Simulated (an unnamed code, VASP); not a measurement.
## B27P27H (start site: H_i (antibonding, by P)): VASP beside the unnamed code

Aim: how closely do two programs agree when they are given the same cell, functional and k mesh? Of the first pair: The structure shown is the start of the unnamed-code relaxation below; VASP solves that cell, so the two are compared at the walk's first step.

Calculated with the unnamed code; plane waves, with VASP 6.6.1 beside it; r2SCAN.

## (1) The starting structure

The cell holds 55 atoms: 27 B, 27 P and 1 H. Cell: a = 9.767 Å, b = 9.767 Å, c = 9.767 Å, α = 60.0°, β = 60.0°, γ = 60.0°. It derives from BP (BP (F-43m)). Nearest the centre at fractional (0.189, 0.523, 0.523): H55 at 0.05 Å, P32 at 1.43 Å, B9 at 2.01 Å, B17 at 2.04 Å, B15 at 2.08 Å, P29 at 2.20 Å, P50 at 2.22 Å, P31 at 2.27 Å. The cell carries charge −1.

Structure file:

```xyz
55
Lattice="0.0000 6.9066 6.9066 6.9066 0.0000 6.9066 6.9066 6.9066 0.0000" Properties=species:S:1:pos:R:3 pbc="T T T"
B     0.0323    0.0365    0.0113
B     2.3487    9.2160    6.8898
B    11.5082   11.4832   13.7718
B     9.1650    6.8888    2.2861
B     4.6246    9.1801    9.1733
B     6.8945    4.6492    2.3209
B    11.5047    6.9340    4.6458
B     6.9461    9.1793   11.5026
B     9.1774    4.6232    4.5703
B     0.0480    2.2973    2.2889
B     9.2179    4.6475    9.1851
B     4.6286    6.8661    2.2858
B     9.1609    9.2131    4.5907
B     4.5617    4.6158    4.5809
B     6.9246    6.9435    4.5758
B    11.5431    9.2057    6.9448
B     6.9406    4.6395    6.9172
B     9.2049    6.8754    6.8678
B    13.7893   11.4714   11.4921
B     9.1611    6.9125   11.4973
B     4.6269    9.1642    4.6056
B     2.3481    4.5858    6.8996
B     4.6009    6.9036    6.8568
B     6.8817    9.2086    6.8633
B    11.5211   11.4776    9.2447
B     6.8820    6.9335    9.2430
B     9.1780    9.1788    9.1834
P     3.4057    3.4446    3.4659
P     5.7512    5.7125    3.4784
P     8.0847    8.0355    3.4176
P     5.7522    3.4039    5.7487
P     8.0183    5.7312    5.7743
P    10.3852    8.0997    5.7655
P     8.0293    3.4943    8.0538
P    10.3307    5.7960    8.0604
P    12.6144    8.0717    8.0525
P     3.4800    5.7388    5.7167
P     5.7091    8.0745    5.7635
P     8.0591   10.3893    5.7151
P     5.7178    5.7232    8.0634
P     8.0415    8.0890    8.0222
P    10.3344   10.3751    8.0980
P     8.0391    5.7931   10.3872
P    10.3842    8.0761   10.3996
P    12.6486   10.3501   10.3128
P     3.4733    8.0364    8.0983
P     5.7983   10.3347    8.0635
P     8.0307   12.6381    8.0232
P     5.7252    8.0772   10.3253
P     8.0847   10.3500   10.4008
P    10.3838   12.6295   10.3893
P     8.0675    8.1033   12.6441
P    10.3585   10.3540   12.6125
P    12.6771   12.7035   12.6383
H     7.2061    4.8787    4.8869
```

## (2) the unnamed code: relaxation, r2SCAN

The unnamed code runs on its PAW soft_1 files.

The two programs are compared at the cell with which this relaxation starts, whose forces are those of its first step.

Contents of input.yaml:

```yaml
crystal:
  lattice:
    - [0.0, 2.30220819, 2.30220819]
    - [2.30220819, 0.0, 2.30220819]
    - [2.30220819, 2.30220819, 0.0]
  atoms:
    - { symbol: B, position: [0.0, 0.0, 0.0] }
    - { symbol: P, position: [0.75, 0.75, 0.75] }
  supercell: [3, 3, 3]
  defects:
    - { interstitial: { symbol: H, position: [0.189277, 0.522611, 0.522611] } }
total_charge: -1
basis:
  ecutwfc: 500
  xc_grid: 2
hamiltonian:
  xc: r2scan
  pseudopotentials: { kind: paw, paw: { folder: soft_1 } }
kpoints:
  mp_grid: { grid: [2, 2, 2], shift: [0.5, 0.5, 0.5] }
scf:
  occupations: { method: fixed }
  max_iter: 80
output:
  forces: true
  charged_corrections: { epsilon: 9.31, static_epsilon: 9.42 }
relax:
  f_tol: 0.02
  max_steps: 80
  random_displacement: { amplitude: 0.05, seed: 9665 }
checkpoint:
  write: "../qm1.relax.run"
  compress: false
  write_wavefunctions: true
  write_every: 100000
```

The run is started by

```sh
$ dft run input.yaml --threads 4 --pin off --max-ram 7536MiB --backend cpu --events-out ev --progress --plain --runs-dir out
```

Numbers of over 12 decimals in the logs are rounded to 6 here.

What it wrote:

```text
Engine: dft, aarch64-unknown-linux-gnu
Pseudopotentials: kind: paw
Pseudopotential: B, paw, valence charge 3, recommended cutoff 500 eV (meta_gga), soft_1/B.paw
Pseudopotential: P, paw, valence charge 5, recommended cutoff 500 eV (meta_gga), soft_1/P.paw
Pseudopotential: H, paw, valence charge 1, recommended cutoff 500 eV (meta_gga), soft_1/H.paw
Functional definition: r2SCAN
  parameter k0 = 0.174
  parameter k1 = 0.065
  parameter a1 = 4.9479
  exchange = r2scan_x(k0 = k0, k1 = k1, a1 = a1)
  correlation = r2scan_c
Crystal: 55 atoms, lattice volume = 658.912 Å³
Basis set: ecut = 500 eV, 16625 PW (Γ), exchange–correlation on 144×144×144 points (8 copies of the dense FFT grid, shifted against one another)
Bands: 164, of which v1, the nominal top of the filled ones, is band 109 counted from 1 (108 counted from 0)
Symmetry: 1 space group operations
k-points: 4 of 8 (time reversal used)
Non-local potential: B, projectors of the file, l = 0: 2, l = 1: 2, l = 2: 1
Non-local potential: P, projectors of the file, l = 0: 2, l = 1: 2, l = 2: 1
Non-local potential: H, projectors of the file, l = 0: 2, l = 1: 1
PAW form: soft (Blöchl's): semilocal exchange-correlation on the pseudo side does not see the compensation charge
PAW frozen core: B, regenerated for the run's functional (the file was generated under x = pbe(κ = 0.804, μ = 0.219515), c = pbe(β = 0.066725))
PAW frozen core: P, regenerated for the run's functional (the file was generated under x = pbe(κ = 0.804, μ = 0.219515), c = pbe(β = 0.066725))
PAW one-centre angular grid: B, 302 points (default); XC on 223 of its mesh's 2233 points in the sphere
PAW one-centre angular grid: P, 302 points (default); XC on 160 Gauss nodes
PAW one-centre angular grid: H, 302 points (default); XC on 160 Gauss nodes
Initial density: superposition of atomic densities (chi_scale 0.1, normalization cell, long waves kept (reshape's long-wave potential 0.01 eV rms))
Initial wavefunctions: pseudopotential atomic-orbital guess
Functional: x = r2scan, c = r2scan; τ floored in thin density (d = 2e-4 eV/Å³)
SCF iter   1: F=—  HF=-24761.250791 eV  |F-HF|=—  |Δ(HF+E_count)|=         —  Δρ=8.10e-2  dr2=4.73e1  dr2_τ=5.18e0  ethr=3.10e-3  ⟨swp⟩=5.8  Hψ=2344  notcnv=0  defer=201
preconditioner: auto → Resta (q_TF=auto, 2.269 Å⁻¹)  ε∞=4.5  [insulator: Δε(μ)=1.527 eV  Ē_g=11.442 eV  n_scr=136 (ndim 8)  ℏωp=21.4 eV  f_vac=0.000  ε∞_Penn≈4.5]
SCF iter   2: F=—  HF=-24752.818201 eV  |F-HF|=—  |Δ(HF+E_count)|=    8.43e0  Δρ=4.02e-2  dr2=9.98e0  dr2_τ=2.26e-1  ethr=3.10e-3  ⟨swp⟩=3.0  Hψ=1167  notcnv=0  defer=207
SCF iter   3: F=—  HF=-24751.984451 eV  |F-HF|=—  |Δ(HF+E_count)|=   8.34e-1  Δρ=8.51e-3  dr2=5.09e-1  dr2_τ=1.70e-2  ethr=3.10e-3  ⟨swp⟩=3.0  Hψ=929  notcnv=0  defer=196
SCF iter   4: F=—  HF=-24752.002989 eV  |F-HF|=—  |Δ(HF+E_count)|=   1.85e-2  Δρ=1.42e-3  dr2=1.17e-2  dr2_τ=6.80e-4  ethr=2.33e-4  ⟨swp⟩=3.0  Hψ=1132  notcnv=0  defer=212
SCF iter   5: F=—  HF=-24752.006627 eV  |F-HF|=—  |Δ(HF+E_count)|=   3.64e-3  Δρ=3.90e-4  dr2=1.79e-3  dr2_τ=6.76e-5  ethr=5.36e-6  ⟨swp⟩=4.0  Hψ=1222  notcnv=0  defer=212
SCF iter   6: F=—  HF=-24752.006446 eV  |F-HF|=—  |Δ(HF+E_count)|=   1.81e-4  Δρ=7.97e-5  dr2=5.56e-5  dr2_τ=3.11e-6  ethr=8.19e-7  ⟨swp⟩=3.0  Hψ=721  notcnv=0  defer=212
SCF iter   7: F=-24752.006449 eV  HF=-24752.006450 eV  |F-HF|=1.32e-6  |Δ(HF+E_count)|=   4.18e-6  Δρ=1.80e-5  dr2=2.64e-6  dr2_τ=1.27e-7  ethr=4.59e-9  ⟨swp⟩=6.0  Hψ=2298  notcnv=0
SCF 1 converged in 7 iterations: F = -24752.006449 eV  dr2 = 2.64e-6
  greatest PAW one-centre occupation: 0.764 electrons in one spin orbital (limit 2), on the P atom at site 45 (counted from 0), in its partial waves of l = 0
relax step   1: F+E_penalty+E_count = -24752.00644885 eV  Δ(F+E_penalty+E_count) = +0.000e0 eV  max|allowed force component| = 1.490e0 eV/Å  Δτ_max = 0.0000 Å  (7 SCF iters, dr2 threshold 1.00e-5 eV, accepted)
Initial density: handed on by an earlier stage of this run
Initial wavefunctions: those handed on with the density
iter 1 solved again at ethr=1.81e-4 eV; its pass at ethr=3.10e-3 eV (dr2=3.95e-1 eV) is discarded
SCF iter   1: F=—  HF=-24753.362347 eV  |F-HF|=—  |Δ(HF+E_count)|=         —  Δρ=8.44e-3  dr2=3.97e-1  dr2_τ=1.46e-1  ethr=1.81e-4  ⟨swp⟩=2.0  Hψ=2639  notcnv=0  defer=205
preconditioner: auto → Resta (q_TF=auto, 2.269 Å⁻¹)  ε∞=4.6  [insulator: Δε(μ)=1.238 eV  Ē_g=11.202 eV  n_scr=136 (ndim 8)  ℏωp=21.4 eV  f_vac=0.000  ε∞_Penn≈4.6]
SCF iter   2: F=—  HF=-24753.425430 eV  |F-HF|=—  |Δ(HF+E_count)|=   6.31e-2  Δρ=4.69e-3  dr2=1.04e-1  dr2_τ=9.73e-4  ethr=1.81e-4  ⟨swp⟩=2.2  Hψ=775  notcnv=0  defer=212
SCF iter   3: F=—  HF=-24753.423746 eV  |F-HF|=—  |Δ(HF+E_count)|=   1.68e-3  Δρ=5.59e-4  dr2=1.48e-3  dr2_τ=9.22e-5  ethr=4.78e-5  ⟨swp⟩=3.2  Hψ=930  notcnv=0  defer=212
[...]
k-point 2: bands = [... 105 lower, 7.4632, 7.9004, 8.0868, 9.1466, 10.5534, 11.2555, 11.3274, 11.3697, ... 51 higher]
  k-point 3: bands = [... 105 lower, 7.4630, 7.9004, 8.0865, 9.1465, 10.5534, 11.2556, 11.3273, 11.3696, ... 51 higher]
--- Relaxed structure (6 steps of the walk, 6 accepted, 0 SCFs on fresh bases) ---
  F+E_penalty+E_count = -24753.85026192 eV   max|allowed force component| = 4.806e-3 eV/Å
  atoms:
    - { symbol: B, position: [0.000366053, -0.000148389, 0.000768518] }
    - { symbol: P, position: [0.250816, 0.249432, 0.250352] }
    - { symbol: B, position: [0.000206654, -0.00063156, 0.334145] }
    - { symbol: P, position: [0.248188, 0.255556, 0.582111] }
    - { symbol: B, position: [0.00036479, -0.000146808, 0.666927] }
    - { symbol: P, position: [0.250808, 0.249340, 0.917239] }
    - { symbol: B, position: [0.000218044, 0.333220, 0.000293943] }
    - { symbol: P, position: [0.248180, 0.581183, 0.256499] }
    - { symbol: B, position: [0.000262311, 0.333281, 0.334196] }
    - { symbol: P, position: [0.248100, 0.581098, 0.582012] }
    - { symbol: B, position: [-0.00157146, 0.331430, 0.669233] }
    - { symbol: P, position: [0.250587, 0.583589, 0.916776] }
    - { symbol: B, position: [0.000367227, 0.666007, 0.00077826] }
    - { symbol: P, position: [0.250809, 0.916325, 0.250248] }
    - { symbol: B, position: [-0.0015793, 0.668312, 0.332352] }
    - { symbol: P, position: [0.250595, 0.915863, 0.584506] }
    - { symbol: B, position: [-0.00160604, 0.668144, 0.669085] }
    - { symbol: P, position: [0.250596, 0.915831, 0.916749] }
    - { symbol: B, position: [0.332955, -0.00013768, 0.000780846] }
    - { symbol: P, position: [0.583351, 0.249390, 0.250305] }
    - { symbol: B, position: [0.332992, -0.000140024, 0.334290] }
    - { symbol: P, position: [0.583321, 0.249335, 0.584736] }
    - { symbol: B, position: [0.332804, 0.00178645, 0.666739] }
    - { symbol: P, position: [0.583285, 0.250102, 0.917204] }
    - { symbol: B, position: [0.333002, 0.333373, 0.000780682] }
    - { symbol: P, position: [0.583316, 0.583809, 0.250258] }
    - { symbol: B, position: [0.335311, 0.331424, 0.332357] }
    - { symbol: P, position: [0.582859, 0.583593, 0.584510] }
    - { symbol: B, position: [0.335149, 0.331398, 0.669087] }
    - { symbol: P, position: [0.582828, 0.583595, 0.916753] }
    - { symbol: B, position: [0.332800, 0.665814, 0.00272256] }
    - { symbol: P, position: [0.583279, 0.916291, 0.251023] }
    - { symbol: B, position: [0.335152, 0.668159, 0.332327] }
    - { symbol: P, position: [0.582828, 0.915841, 0.584516] }
    - { symbol: B, position: [0.332703, 0.665709, 0.666625] }
    - { symbol: P, position: [0.583268, 0.916268, 0.917187] }
    - { symbol: B, position: [0.666765, -0.000219853, 0.000687868] }
    - { symbol: P, position: [0.916736, 0.249732, 0.250653] }
    - { symbol: B, position: [0.666842, -0.000154737, 0.334288] }
    - { symbol: P, position: [0.916432, 0.249426, 0.584743] }
    - { symbol: B, position: [0.666851, -0.000141556, 0.666878] }
    - { symbol: P, position: [0.916384, 0.249389, 0.917274] }
    - { symbol: B, position: [0.666842, 0.333387, 0.00076193] }
    - { symbol: P, position: [0.916428, 0.583812, 0.250354] }
    - { symbol: B, position: [0.666365, 0.333220, 0.334143] }
    - { symbol: P, position: [0.922549, 0.581196, 0.582108] }
    - { symbol: B, position: [0.666855, 0.333379, 0.666916] }
    - { symbol: P, position: [0.916332, 0.583811, 0.917241] }
    - { symbol: B, position: [0.666850, 0.665967, 0.000780967] }
    - { symbol: P, position: [0.916384, 0.916354, 0.250303] }
    - { symbol: B, position: [0.666855, 0.666012, 0.334278] }
    - { symbol: P, position: [0.916341, 0.916321, 0.584734] }
    - { symbol: B, position: [0.668781, 0.665813, 0.666732] }
    - { symbol: P, position: [0.917100, 0.916287, 0.917205] }
    - { symbol: H, position: [0.166521, 0.499548, 0.500348] }
```

Wall time 2.8 min (4 threads of Arm Neoverse V1, shared host); peak memory 3.1 GiB.

In the SCF lines HF is the Harris–Foulkes energy and dr2 the Hartree energy of the density residual, in eV; the loop may stop once dr2 is under the threshold and the program's other checks hold. Hψ counts applications of the Hamiltonian.

## (3) VASP: single point, r2SCAN, start cell, pair 1

The same cell, functional and mesh now go to VASP, with its own data sets.

Lines of VASP's logs that name or quote its potential files are left out.

Contents of INCAR:

```
SYSTEM = B27P27H
PREC = Accurate
ENCUT = 460
EDIFF = 1E-06
NELM = 120
ISMEAR = 0
SIGMA = 0.01
LREAL = Auto
ALGO = Normal
METAGGA = R2SCAN
LASPH = .TRUE.
NELECT = 218
NBANDS = 152
LORBIT = 11
LWAVE = .FALSE.
LCHARG = .FALSE.
ISIF = 2
ISYM = 0
GGA_COMPAT = .FALSE.
EFERMI = MIDGAP
LMIXTAU = .TRUE.
KPAR = 4
```

Contents of POSCAR:

```
B27P27H
1.0
    0.0000000000      6.9066245691      6.9066245691
    6.9066245691      0.0000000000      6.9066245691
    6.9066245691      6.9066245691      0.0000000000
B P H
27 27 1
Direct
    0.0011167539      0.0005158815      0.0041618014
    0.9959338314      0.0016232966      0.3384442685
    0.9951939620      0.9988039744      0.6674465151
    0.0007156897      0.3302879688      0.9966978081
    0.9938816712      0.3343016515      0.3352847656
    0.0054695314      0.3305633566      0.6676808554
    0.0054347822      0.6672169529      0.9985338714
    0.9943938606      0.6710469714      0.3346681837
    0.0011672127      0.6605663091      0.6682208442
    0.3285471039      0.0028639895      0.0040797787
    0.3340708586      0.9958211135      0.3388275961
    0.3274572807      0.0035016381      0.6666705934
    0.3361144763      0.3285657816      0.9978331673
    0.3355448058      0.3277239087      0.3327651557
    0.3326327466      0.3298956643      0.6727068271
    0.3335518641      0.6719812918      0.9993320181
    0.3341741652      0.6673502308      0.3375748134
    0.3285416020      0.6658299512      0.6669403344
    0.6641608291      0.9997618953      0.9967725913
    0.6695515231      0.9951294587      0.3312935251
    0.6618882284      0.0049446006      0.6649845310
    0.6614886844      0.3374922115      0.0024821097
    0.6630980089      0.3296941910      0.3364610276
    0.6653206576      0.3284051388      0.6679833186
    0.6661168497      0.6724047259      0.9957144044
    0.6728731891      0.6654112228      0.3310229877
    0.6648845545      0.6647661175      0.6641012486
    0.2537228544      0.2480995576      0.2450097704
    0.2490076712      0.2546215568      0.5780923026
    0.2438492180      0.2509754197      0.9195955183
    0.2461698161      0.5861719367      0.2466754176
    0.2524522627      0.5835970900      0.5773581523
    0.2519282730      0.5828533113      0.9208114523
    0.2547329716      0.9113579198      0.2511986836
    0.2552373424      0.9118098772      0.5839552244
    0.2540905449      0.9118250076      0.9145975631
    0.5773788571      0.2503354544      0.2535355704
    0.5884865985      0.2460035265      0.5806087996
    0.5824366099      0.2450454608      0.9218214971
    0.5841275227      0.5833563790      0.2445196612
    0.5842016545      0.5773260817      0.5869899919
    0.5891917187      0.5832992600      0.9130041653
    0.5893734283      0.9145771479      0.2493951977
    0.5857779672      0.9199656701      0.5835482238
    0.5801963694      0.9129826642      0.9183840003
    0.9166043321      0.2559303727      0.2469669493
    0.9121651882      0.2553426037      0.5841873204
    0.9143788600      0.2472861356      0.9154728821
    0.9177732099      0.5772174179      0.2517191984
    0.9169544307      0.5889688891      0.5816011801
    0.9147010145      0.5895531832      0.9139035193
    0.9179500690      0.9127637440      0.2553159626
    0.9127520885      0.9133952392      0.5863955626
    0.9168585807      0.9130287794      0.9224640686
    0.1852978958      0.5222743706      0.5210846433
```

Contents of KPOINTS:

```
Points of the shifted mesh
8
Reciprocal
 0.2500000000  0.2500000000  0.2500000000 1
 0.2500000000  0.2500000000  0.7500000000 1
 0.2500000000  0.7500000000  0.2500000000 1
 0.2500000000  0.7500000000  0.7500000000 1
 0.7500000000  0.2500000000  0.2500000000 1
 0.7500000000  0.2500000000  0.7500000000 1
 0.7500000000  0.7500000000  0.2500000000 1
 0.7500000000  0.7500000000  0.7500000000 1
```

Potentials, in the order of the species: B, P and H (PBE family, release 64).

The run is started by

```sh
$ mpirun -np 8 vasp_std
```

What it wrote:

```text
[banner, memory and clock lines left out]
running    8 mpi-ranks, on    1 nodes
[...]
|                                                                             |
|           W    W    AA    RRRRR   N    N  II  N    N   GGGG   !!!           |
|           W    W   A  A   R    R  NN   N  II  NN   N  G    G  !!!           |
|           W    W  A    A  R    R  N N  N  II  N N  N  G       !!!           |
|           W WW W  AAAAAA  RRRRR   N  N N  II  N  N N  G  GGG   !            |
|           WW  WW  A    A  R   R   N   NN  II  N   NN  G    G                |
|           W    W  A    A  R    R  N    N  II  N    N   GGGG   !!!           |
|                                                                             |
|     For optimal performance we recommend to set                             |
|       NCORE = 2 up to number-of-cores-per-socket                            |
|     NCORE specifies how many cores store one orbital (NPAR=cpu/NCORE).      |
|     This setting can greatly improve the performance of VASP for DFT.       |
[...]
DAV:   5    -0.508179503315E+03   -0.33583E-01   -0.33502E-01  3008   0.117E+00BRMIX: very serious problems
 the old and the new charge density differ
 old charge density:   217.00000 new  218.00000
BRMIX: very serious problems
 the old and the new charge density differ
 old charge density:   217.00000 new  218.00000
BRMIX: very serious problems
 the old and the new charge density differ
 old charge density:   217.00000 new  218.00000
BRMIX: very serious problems
 the old and the new charge density differ
 old charge density:   217.00000 new  218.00000
    0.393E+01
DAV:   6    -0.479168444523E+03    0.29011E+02   -0.25509E+01  2776   0.106E+01    0.241E+01
DAV:   7    -0.451196855734E+03    0.27972E+02   -0.62635E+00  3000   0.598E+00    0.527E+00
DAV:   8    -0.455827223970E+03   -0.46304E+01   -0.97562E+00  2616   0.743E+00    0.240E+00
DAV:   9    -0.457971465750E+03   -0.21442E+01   -0.13234E+00  2664   0.331E+00    0.160E+00
[...]
DAV:  17    -0.457980556850E+03   -0.58359E-04   -0.60517E-05  2704   0.287E-02    0.887E-03
DAV:  18    -0.457980566930E+03   -0.10080E-04   -0.34956E-06  2488   0.639E-03    0.568E-03
DAV:  19    -0.457980567437E+03   -0.50689E-06   -0.93574E-07  1576   0.271E-03
   1 F= -.45798057E+03 E0= -.45798057E+03  d E =0.000000E+00
```

From OUTCAR (step 3):

```text
  Total      -15.2434743    -15.0228857    -14.8176139     -0.2961356     -2.3814942     -0.6385275
  in kB      -37.0652558    -36.5288839    -36.0297555     -0.7200684     -5.7907200     -1.5526110
  external PRESSURE =     -36.5412984 kB  Pullay stress =       0.0000000 kB

 POSITION                                       TOTAL-FORCE (eV/Angst)
 -----------------------------------------------------------------------------------
      0.03231      0.03646      0.01128        -0.581221     -0.063596     -0.490541
      2.34872      9.21605      6.88975        -0.481625      0.217277      0.392921
     11.50817     11.48323     13.77180         0.120572      0.584694      0.555707
      9.16499      6.88876      2.28612         1.113634     -0.438447      0.038406
      4.62458      9.18005      9.17326        -0.395561      0.740290      0.618311
      6.89450      4.64920      2.32085         0.432695     -1.240833     -0.162349
     11.50472      6.93403      4.64575         0.095276      0.019772     -0.873214
      6.94610      9.17933     11.50257        -0.898696      0.522181     -0.123968
      9.17743      4.62321      4.57034         1.471782     -0.245299      0.975035
      0.04796      2.29733      2.28893        -0.752478      0.058457     -0.218240
      9.21792      4.64746      9.18506        -0.559076     -0.296862      0.552796
      4.62863      6.86607      2.28581        -0.469358      0.575696      0.589583
      9.16094      9.21308      4.59070         0.763917     -0.185662      0.045302
      4.56175      4.61577      4.58095         0.594000     -0.982921      0.286684
[...]
-----------------------------------------------------------------------------------
    total drift:                               -0.005915     -0.018693     -0.004266

  FREE ENERGIE OF THE ION-ELECTRON SYSTEM (eV)
  ---------------------------------------------------
  free  energy   TOTEN  =      -457.9805674365 eV

  energy  without entropy=     -457.9805674365  energy(sigma->0) =     -457.98056744

[... 2 further parts left out ...]
```

The run ends at a pressure of -3.65 GPa, with forces up to 2.4 eV/Å.

[end of part 1 of 2]

[Lines on the potential files, build, host, timing and source positions are cut from VASP's logs without a mark.]

[Logs are printed without paths, hosts, clocks, repeated set-up lines and the standing remarks that a program may print on its own settings, such as how far it seeks lower states.]

[Hosts, paths, dates, database ids (printed as entryN), source tags and the programs' standing remarks are cut or masked in the printed files.]

[VASP runs that did not converge can be left out without a line of their own.]
